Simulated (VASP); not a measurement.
# K4Ta4NO11 (a cell with a defect) in VASP: electric field gradients with LDA

Aim: the electric field gradients of K4Ta4NO11 (a cell with a defect) with LDA.

All numbers are computed with VASP 6.6.1; they aren't measurements. Logs are shortened: lines on timing, memory, paths and dates and some standing lists are left out, and cuts for length are marked.

**1. The cell of the first run**

The cell holds a defect, 20 atoms: a = 6.908 Å, b = 6.908 Å, c = 6.908 Å, α = 109.47°, β = 70.53°, γ = 70.53°.

**2. Electric field gradients, LDA, collinear spin, ferromagnetic start**

The input, INCAR:

```
ALGO = Normal
EDIFF = 1E-8
ENCUT = 520
ISIF = 2
ISMEAR = -1
ISPIN = 2
LASPH = T
LCHARG = F
LEFG = T
LMAXMIX = 4
LORBIT = 11
LREAL = Auto
LWAVE = F
MAGMOM = 0 0 0 0 0 0 0 0 0.07 0.07 0.06 0.06 0 0 0 0 0 0 0 0.53
NBANDS = 96
NELM = 150
NUPDOWN = 1.0
PREC = Accurate
SIGMA = 0.01
```

The input, KPOINTS:

```
k-points
0
Gamma
  2 2 2
```

The input, POSCAR:

```
K4Ta4NO11
1.0
   -3.9883000000     -3.9883000000     -3.9883000000
   -3.9883000000     -3.9883000000      3.9883000000
   -3.9883000000      3.9883000000     -3.9883000000
Ta K O N
4 4 11 1
Direct
    0.5109628474      0.4966939600     -0.0043516366
    0.5109301262     -0.0075231529      0.4914940881
    0.0113988720      0.4976177122      0.4948639286
    0.0113361196     -0.0067300381     -0.0094661604
    0.0071593633      0.4972018122     -0.0050253100
    0.0002375772     -0.0008299478      0.4999464863
    0.5021911842      0.4967616916      0.5003926224
    0.5048220575     -0.0010887911     -0.0043882821
    0.2452591614      0.7571597545      0.0065957005
    0.2452844493      0.2475184449      0.4969791907
    0.7474760391      0.7437255023      0.4960244209
    0.7475181122      0.2558578083      0.0081933883
    0.2481807993      0.5078339839      0.2557085524
    0.2482031063     -0.0044570658      0.7433879007
    0.7443696567      0.5061831080      0.7589237906
    0.7443134150     -0.0038726887      0.2489176407
    0.4950660543      0.2512696585      0.7530276557
    0.4938073675      0.7527881141      0.2528320192
   -0.0146707799      0.7563942694      0.7576800148
   -0.0101138587      0.2537348646      0.2557566592
```

Potentials or basis: VASP PAW LDA potentials, release 64 (Ta_pv, K_sv, O, N).

Command:

```sh
$ cat potpaw_LDA.64/Ta_pv/POTCAR potpaw_LDA.64/K_sv/POTCAR potpaw_LDA.64/O/POTCAR potpaw_LDA.64/N/POTCAR > POTCAR
$ mpirun -np 1 vasp_std > vasp.out
```

OUTCAR:

```text
EDIFF = 1E-8
   ENCUT = 520
   ISIF = 2
   ISMEAR = -1
   ISPIN = 2
   LASPH = T
   LORBIT = 11
   LREAL = Auto
   NELM = 150
   NUPDOWN = 1.0
   PREC = Accurate

 ion  position               nearest neighbor table
   1  0.511  0.497  0.996-  15 1.91  12 1.96  18 1.98  17 2.01  13 2.04   9 2.06   6 3.41   5 3.43
                             7 3.44   8 3.45   8 3.46   7 3.47   5 3.48   6 3.49
   2  0.511  0.992  0.491-  16 1.91  11 1.95  18 1.98  17 2.01  14 2.04  10 2.06   6 3.42   5 3.43
                             7 3.44   8 3.45   8 3.45   7 3.47   5 3.48   6 3.49
   3  0.011  0.498  0.495-  13 1.94  10 1.94  19 1.98  20 2.02  11 2.03  15 2.08   7 3.40   6 3.43
                             8 3.43   5 3.45   5 3.46   8 3.47   6 3.48   7 3.51
   4  0.011  0.993  0.991-  14 1.94   9 1.94  19 1.98  20 2.01  12 2.03  16 2.08   7 3.40   6 3.43
                             8 3.43   5 3.45   5 3.46   8 3.47   6 3.48   7 3.51
   5  0.007  0.497  0.995-  17 2.75  19 2.80  10 2.81   9 2.81  15 2.81  16 2.82  12 2.83  11 2.83
                            14 2.83  13 2.83   2 3.43   1 3.43   3 3.45   4 3.45   4 3.46   3 3.46
   6  0.000  0.999  0.500-  13 2.77  14 2.77   9 2.78  10 2.78  18 2.78  19 2.82  17 2.85  16 2.86
                            15 2.86  11 2.87  12 2.87   1 3.41   2 3.42   3 3.43   4 3.43   4 3.48
   7  0.502  0.497  0.500-  20 2.75  12 2.78  11 2.78  17 2.81  13 2.81  14 2.81  16 2.82  15 2.82
                            18 2.84  10 2.86   9 2.86   3 3.40   4 3.40   1 3.44   2 3.44   2 3.47
   8  0.505  0.999  0.996-  19 2.71  15 2.78  16 2.78  17 2.79  11 2.82  12 2.82   9 2.83  10 2.83
                            18 2.84  14 2.87  13 2.87   4 3.43   3 3.43   1 3.45   2 3.45   2 3.45
   9  0.245  0.757  0.007-   4 1.94   1 2.06   6 2.78   5 2.81   8 2.83   7 2.86
  10  0.245  0.248  0.497-   3 1.94   2 2.06   6 2.78   5 2.81   8 2.83   7 2.86
  11  0.747  0.744  0.496-   2 1.95   3 2.03   7 2.78   8 2.82   5 2.83   6 2.87
  12  0.748  0.256  0.008-   1 1.96   4 2.03   7 2.78   8 2.82   5 2.83   6 2.87
  13  0.248  0.508  0.256-   3 1.94   1 2.04   6 2.77   7 2.81   5 2.83   8 2.87
  14  0.248  0.996  0.743-   4 1.94   2 2.04   6 2.77   7 2.81   5 2.83   8 2.87
  15  0.744  0.506  0.759-   1 1.91   3 2.08   8 2.78   5 2.81   7 2.82   6 2.86
  16  0.744  0.996  0.249-   2 1.91   4 2.08   8 2.78   5 2.82   7 2.82   6 2.86
  17  0.495  0.251  0.753-   1 2.01   2 2.01   5 2.75   8 2.79   7 2.81   6 2.85
  18  0.494  0.753  0.253-   2 1.98   1 1.98   6 2.78   8 2.84   7 2.84
  19  0.985  0.756  0.758-   3 1.98   4 1.98   8 2.71   5 2.80   6 2.82
  20  0.990  0.254  0.256-   4 2.01   3 2.02   7 2.75

  LATTYP: Found a body centered cubic cell.
 ALAT       =     7.9766000000

  Lattice vectors:

 A1 = (   3.9883000000,   3.9883000000,  -3.9883000000)
 A2 = (  -3.9883000000,  -3.9883000000,  -3.9883000000)
 A3 = (  -3.9883000000,   3.9883000000,   3.9883000000)

Analysis of symmetry for initial positions (statically):
=====================================================================
 Subroutine PRICEL returns:
 Original cell was already a primitive cell.

 Routine SETGRP: Setting up the symmetry group for a
 body centered cubic supercell.

 Subroutine GETGRP returns: Found  1 space group operations
 (whereof  1 operations were pure point group operations)
 out of a pool of 48 trial point group operations.

The static configuration has the point symmetry C_1 .

Analysis of symmetry for dynamics (positions and initial velocities):
=====================================================================
 Subroutine PRICEL returns:
 Original cell was already a primitive cell.

 Routine SETGRP: Setting up the symmetry group for a
 body centered cubic supercell.

 Subroutine GETGRP returns: Found  1 space group operations
 (whereof  1 operations were pure point group operations)
 out of a pool of 48 trial point group operations.

The dynamic configuration has the point symmetry C_1 .

Analysis of structural, dynamic, and magnetic symmetry:
=====================================================================
 Subroutine PRICEL returns:
 Original cell was already a primitive cell.

 Routine SETGRP: Setting up the symmetry group for a
 body centered cubic supercell.

 Subroutine GETGRP returns: Found  1 space group operations
 (whereof  1 operations were pure point group operations)
 out of a pool of 48 trial point group operations.

The overall configuration has the point symmetry C_1 .

 Subroutine INISYM returns: Found  1 space group operations
 (whereof  1 operations are pure point group operations),
 and found     1 'primitive' translations

----------------------------------------------------------------------------------------

                                     Primitive cell

  volume of cell :     253.7602

  direct lattice vectors                    reciprocal lattice vectors
[... 136 lines left out ...]
   LRPA    =     F    only Hartree local field effects (RPA)
 spin polarized calculation
  energy-cutoff  :      520.00
  volume of cell :      253.76
 maximum number of plane-waves:      6836
 NGX is ok and might be reduce to    54
   NGX = 25   NGY = 25   NGZ = 25

 number of electron     151.0000008 magnetization       0.9999997

 Free energy of the ion-electron system (eV)
  ---------------------------------------------------
  ext. energy  EPLUGINS =         0.00000000
  ---------------------------------------------------
  free energy    TOTEN  =      -178.12011367 eV

  energy without entropy =     -178.11877297  energy(sigma->0) =     -178.11944332

 E-fermi :   2.1234     XC(G=0): -11.4340

 val. band max:        2.0974470983   @ k =   0.5000   0.5000   0.0000
 cond. band min:       2.1499152258   @ k =   0.5000   0.5000   0.5000
 fundamental gap:      0.0524681274
 Fermi energy:         2.1192655950

 spin component 1

 k-point     1 :       0.0000    0.0000    0.0000
  band No.  band energies     occupation
      1     -32.4073      1.00000
      2     -32.3923      1.00000
      3     -32.3880      1.00000
      4     -32.3875      1.00000
      5     -32.3836      1.00000
      6     -32.3163      1.00000
[... 709 lines left out ...]
     86       7.9890      0.00000
     87       8.0005      0.00000
 Fermi energy:         2.1233633754

 spin component 2

 k-point     1 :       0.0000    0.0000    0.0000
  band No.  band energies     occupation
      1     -32.4126      1.00000
      2     -32.3961      1.00000
      3     -32.3918      1.00000
      4     -32.3915      1.00000
      5     -32.3876      1.00000
      6     -32.3222      1.00000
[... 709 lines left out ...]
     86       8.0067      0.00000
     87       8.0683      0.00000
 [bands above 87 left out]

------------------------ aborting loop because EDIFF is reached ----------------------------------------

  FORCE on cell =-STRESS in cart. coord.  units (eV):
  Direction    XX          YY          ZZ          XY          YZ          ZX
  --------------------------------------------------------------------------------------
  -------------------------------------------------------------------------------------
  Total       -1.6181317     -2.2736331     -4.6245777     -0.0004668      0.0939545     -0.0019126
  in kB      -10.2164734    -14.3551428    -29.1984111     -0.0029472      0.5932051     -0.0120758
  external PRESSURE =     -17.9233424 kB  Pullay stress =       0.0000000 kB

 VOLUME and BASIS-vectors are now :
 -----------------------------------------------------------------------------
  energy-cutoff  :      520.00
  volume of cell :      253.76
      direct lattice vectors                 reciprocal lattice vectors
    -3.988300000 -3.988300000 -3.988300000     0.000000000 -0.125366698 -0.125366698
    -3.988300000 -3.988300000  3.988300000    -0.125366698  0.000000000  0.125366698
    -3.988300000  3.988300000 -3.988300000    -0.125366698  0.125366698  0.000000000

 POSITION                                       TOTAL-FORCE (eV/Angst)
 -----------------------------------------------------------------------------------
     -7.98978     -0.04789     -4.02785        -0.013014      0.057004      0.000557
     -7.95626     -4.03581     -0.03967         0.005349      0.056387      0.001660
     -4.00378     -0.05645     -0.03448         0.286023      0.053246      0.009021
     -7.95722     -0.05612     -0.03430        -0.276667      0.050873      0.008698
     -5.97980      1.95671     -2.01382         0.000075     -0.011178      0.008195
     -5.97987     -1.99200      1.99011        -0.003085     -0.039084     -0.020092
[... 12 lines left out ...]
     -9.96837     -3.92466     -3.93492        -0.000115      0.021418      0.004277
     -5.97997     -3.93990     -3.95603        -0.006546     -0.028697     -0.006240
 -----------------------------------------------------------------------------------
    total drift:                               -0.001268     -0.006662     -0.006536

  FREE ENERGIE OF THE ION-ELECTRON SYSTEM (eV)
  ---------------------------------------------------
  free  energy   TOTEN  =      -178.1201136688 eV

  energy  without entropy=     -178.1187729744  energy(sigma->0) =     -178.11944332

 Electric field gradients (V/A^2)
---------------------------------------------------------------------
 ion       V_xx      V_yy      V_zz      V_xy      V_xz      V_yz
---------------------------------------------------------------------
   1      16.271   -73.993    57.722    -0.806    -1.559     9.091
   2      16.615   -74.346    57.731     0.341     1.224     9.083
   3    -143.978   104.916    39.062    -4.135    10.598     7.972
   4    -144.161   105.937    38.224     4.252   -10.423     7.908
   5       1.286     0.719    -2.006     0.001     0.019     1.511
   6       1.184     1.061    -2.245    -0.011    -0.007     1.763
[... 12 lines left out ...]
  19       6.810    -8.028     1.217     0.021     0.021    -0.846
  20     -66.500    -7.931    74.431     0.001    -0.001    -1.321
---------------------------------------------------------------------

 Electric field gradients after diagonalization (V/A^2)
 (convention: |V_zz| > |V_xx| > |V_yy|)
----------------------------------------------------------------------
 ion       V_xx      V_yy      V_zz     asymmetry (V_yy - V_xx)/ V_zz
----------------------------------------------------------------------
   1      58.408    16.215   -74.623       0.565
   2      58.390    16.578   -74.969       0.558
   3     105.900    38.774  -144.674       0.464
   4     106.885    37.958  -144.843       0.476
   5       1.392     1.286    -2.678       0.040
   6       1.825     1.184    -3.009       0.213
[... 12 lines left out ...]
  19       6.811     1.294    -8.104       0.681
  20     -66.500    -7.952    74.452       0.786
----------------------------------------------------------------------

           NMR quadrupolar parameters

 Cq : quadrupolar parameter    Cq=e*Q*V_zz/h
 eta: asymmetry parameters     (V_yy - V_xx)/ V_zz
 Q  : nuclear electric quadrupole moment in mb (millibarn)
----------------------------------------------------------------------
 ion       Cq(MHz)       eta       Q (mb)
----------------------------------------------------------------------
   1      -0.180       0.565       1.000
   2      -0.181       0.558       1.000
   3      -0.350       0.464       1.000
   4      -0.350       0.476       1.000
   5      -0.006       0.040       1.000
   6      -0.007       0.213       1.000
[... 12 lines left out ...]
  19      -0.020       0.681       1.000
  20       0.180       0.786       1.000
----------------------------------------------------------------------

 total charge

# of ion       s       p       d       tot
------------------------------------------
    1        0.351   6.363   2.115   8.829
    2        0.351   6.363   2.116   8.830
    3        0.359   6.371   2.147   8.877
    4        0.359   6.371   2.147   8.877
    5        1.960   5.582   0.052   7.593
    6        1.960   5.582   0.052   7.593
[... 12 lines left out ...]
   19        1.555   3.505   0.000   5.060
   20        1.272   2.372   0.000   3.644
--------------------------------------------------
tot         27.611  88.589   8.733 124.932

 magnetization (x)

# of ion       s       p       d       tot
------------------------------------------
    1       -0.000  -0.000  -0.010  -0.010
    2       -0.000  -0.000  -0.010  -0.010
    3       -0.002  -0.001  -0.019  -0.022
    4       -0.002  -0.001  -0.019  -0.022
    5        0.000   0.001   0.000   0.001
    6       -0.000   0.001   0.001   0.001
[... 12 lines left out ...]
   19       -0.000  -0.001   0.000  -0.002
   20        0.011   0.421   0.000   0.432
--------------------------------------------------
tot          0.013   0.754  -0.055   0.712
```

It took 12 min on 1 thread of Intel Xeon Platinum 8488C (Sapphire Rapids), shared host; peak memory 0.5 GiB.

Results:

| Item | Value |
| --- | --- |
| Free energy | -178.1201 eV |
| Pressure | -1.8 GPa |
| Largest force | 0.291 eV/Å |
| Net moment | 1.00 μB per cell |
| Site moments | Ta -0.01, -0.02 (each value once); K +0.00; O +0.05, +0.02, +0.03, -0.00 (each value once); N +0.43 μB |
| Largest electric field gradient by atom | Ta -74.6, -75.0, -144.7, -144.8; K -2.7, -3.0, -1.9, -4.9; O -17.6, -16.8, -16.7, +10.3, +9.3, -15.2, +13.7, -8.1 (each value once); N +74.5 V/Å² |
| Valence electrons inside the program's atomic spheres | Ta 8.83, 8.88 (each value once); K 7.59; O 5.04, 5.05, 5.03, 5.06 (each value once); N 3.64 |

Forces on the atoms (eV/Å):
```
Ta  -0.013  0.057  0.001
Ta   0.005  0.056  0.002
Ta   0.286  0.053  0.009
Ta  -0.277  0.051  0.009
K    0.000 -0.011  0.008
K   -0.003 -0.039 -0.020
K    0.000 -0.030 -0.002
K    0.000 -0.014 -0.035
O    0.155 -0.003 -0.185
O   -0.155 -0.003 -0.176
O   -0.151 -0.006  0.203
O    0.152 -0.006  0.218
O    0.073  0.024 -0.005
O   -0.072  0.035 -0.004
O    0.055 -0.062 -0.002
O   -0.054 -0.077 -0.001
O   -0.008 -0.006 -0.011
O    0.013 -0.011 -0.005
O    0.000  0.021  0.004
N   -0.007 -0.029 -0.006
```

Electric field gradients, principal values (V/Å²):
| atom | least | middle | greatest (by size) |
| --- | --- | --- | --- |
| 1 Ta | 16.215 | 58.408 | -74.623 |
| 2 Ta | 16.578 | 58.390 | -74.969 |
| 3 Ta | 38.774 | 105.900 | -144.674 |
| 4 Ta | 37.958 | 106.885 | -144.843 |
| 5 K | 1.286 | 1.392 | -2.678 |
| 6 K | 1.184 | 1.825 | -3.009 |
| 7 K | 0.384 | 1.497 | -1.881 |
| 8 K | 2.122 | 2.733 | -4.856 |
| 9 O | 2.183 | 15.408 | -17.590 |
| 10 O | 2.107 | 15.491 | -17.599 |
| 11 O | 1.993 | 14.758 | -16.751 |
| 12 O | 2.087 | 14.660 | -16.747 |
| 13 O | -2.890 | -7.418 | 10.308 |
| 14 O | -2.877 | -7.437 | 10.313 |
| 15 O | -3.228 | -6.082 | 9.310 |
| 16 O | -3.173 | -6.092 | 9.264 |
| 17 O | 0.495 | 14.668 | -15.163 |
| 18 O | -6.613 | -7.122 | 13.735 |
| 19 O | 1.294 | 6.811 | -8.104 |
| 20 N | -7.952 | -66.500 | 74.452 |

Caveat: the k points lie up to 0.56 Å⁻¹ apart; without QUAD_EFG the Cq values of the log hold for a quadrupole moment of 1 mb, not for the nuclei; spin-orbit coupling is left out, which moves the levels of the heavy elements; the total moment is fixed, so each spin has its own Fermi level and the state may be an excited one.
